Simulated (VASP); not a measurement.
Input of a VASP 6.6.1 run:

INCAR

```
SYSTEM = HfRu
PREC = Accurate ; ENCUT = 520
EDIFF = 1E-8 ; ISMEAR = -1
SIGMA = 0.08 ; LREAL = .False.
LASPH = .True. ; NELM = 80
ALGO = Normal ; ISIF = 2
LWAVE = .False. ; LCHARG = .False.
GGA = PS ; LEFG = .True.
NBANDS = 19
```

File KPOINTS:

```
Automatic mesh
0
Gamma
  11 11 11
  0 0 0
```

POSCAR

```
HfRu
1.0
    3.2463582383      0.0000000000      0.0000000000
    0.0000000000      3.2463582383      0.0000000000
    0.0000000000      0.0000000000      3.2463582383
Hf Ru
1 1
Direct
    0.0000000000      0.0000000000      0.0000000000
    0.5000000000      0.5000000000      0.5000000000
```

Potentials or basis: VASP PAW PBE potentials, release 64 (Hf_pv, Ru_pv).

Launch:

```console
$ cat potpaw_PBE.64/Hf_pv/POTCAR potpaw_PBE.64/Ru_pv/POTCAR > POTCAR
$ mpirun -np 1 vasp_std > vasp.out
```

Question: What does it give for the pressure?

Answer: -7.9 GPa.

Question: What does it give for the band gap on the k mesh?

Answer: Zero (bands 12 and 13 overlap by 1.18 eV).

Caveat: the cell stands under tension; the PAW data sets were made with another functional, which shifts forces and pressure a little; spin-orbit coupling is left out, which moves the levels of the heavy elements.

Run time: the VASP run behind this (2 atoms in its input) took 34 s of wall time on one MPI rank of Intel Xeon 8259CL. The host was shared, so the time is rough.
